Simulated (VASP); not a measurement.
Write the native input for VASP 6.6.1 that does the following.

| Property | Result |
| --- | --- |
| Task | single point |
| Functional | PBEsol |
| Potentials or basis | VASP PAW PBE potentials, release 64 (Tl_d, In_d, Te) |
| Cutoff | 520 eV |
| k mesh | 6 × 6 × 6 |
| Occupations | gaussian, width 0.02 eV |
| Spin | non-collinear spin, zero start, spin-orbit coupling |
| Starting moments | [[0.0, 0.0, 0.0], [0.0, 0.0, 0.0], [0.0, 0.0, 0.0], [0.0, 0.0, 0.0], [0.0, 0.0, 0.0], [0.0, 0.0, 0.0], [0.0, 0.0, 0.0], [0.0, 0.0, 0.0]] μB |
| Dipole correction | no |
| Further INCAR settings | ALGO = Normal; EDIFF = 1e-06; NBANDS = 94 |

The structure of TlInTe2 lies in POSCAR:

```
TlInTe2
1.0
   -4.1905030864      4.1905030864      3.5655674155
    4.1905030864     -4.1905030864      3.5655674155
    4.1905030864      4.1905030864     -3.5655674155
Tl In Te
2 2 4
Direct
    0.2500000000      0.2500000000      0.0000000000
    0.7500000000      0.7500000000      0.0000000000
    0.7500000000      0.2500000000      0.5000000000
    0.2500000000      0.7500000000      0.5000000000
    0.6854516512      0.1854516512      0.8709033025
    0.1854516512      0.3145483488      0.5000000000
    0.3145483488      0.8145483488      0.1290966975
    0.8145483488      0.6854516512      0.5000000000
```

The input as run:

INCAR

```
PREC = Accurate
ENCUT = 520
EDIFF = 1E-6
ISMEAR = 0
SIGMA = 0.02
LREAL = False
LASPH = True
NELM = 150
ALGO = Normal
ISIF = 2
LWAVE = False
LCHARG = False
MAGMOM = 0 0 0 0 0 0 0 0 0 0 0 0 0 0 0 0 0 0 0 0 0 0 0 0
LORBIT = 11
LSORBIT = True
GGA_COMPAT = False
LORBMOM = True
GGA = PS
NBANDS = 94
KPAR = 4
```

KPOINTS

```
Automatic mesh
0
Gamma
  6 6 6
```

Potentials or basis: VASP PAW PBE potentials, release 64 (Tl_d, In_d, Te).

Run with:

```sh
$ cat potpaw_PBE.64/Tl_d/POTCAR potpaw_PBE.64/In_d/POTCAR potpaw_PBE.64/Te/POTCAR > POTCAR
$ mpirun -np 4 vasp_ncl > vasp.out
```

It gave:

The pressure is 0.1 GPa and the largest force is 0.020 eV/Å. The net moment is 0.00 μB per cell and the valence electrons inside the program's atomic spheres are Tl 11.15; In 11.38; Te 3.38.

Caveat: the PAW data sets were made with another functional, which shifts forces and pressure a little.

It took 5.7 min on 4 MPI ranks on Intel(R) Xeon(R) 6975P-C (Granite Rapids), on a shared host, peak memory 1.6 GiB a rank.
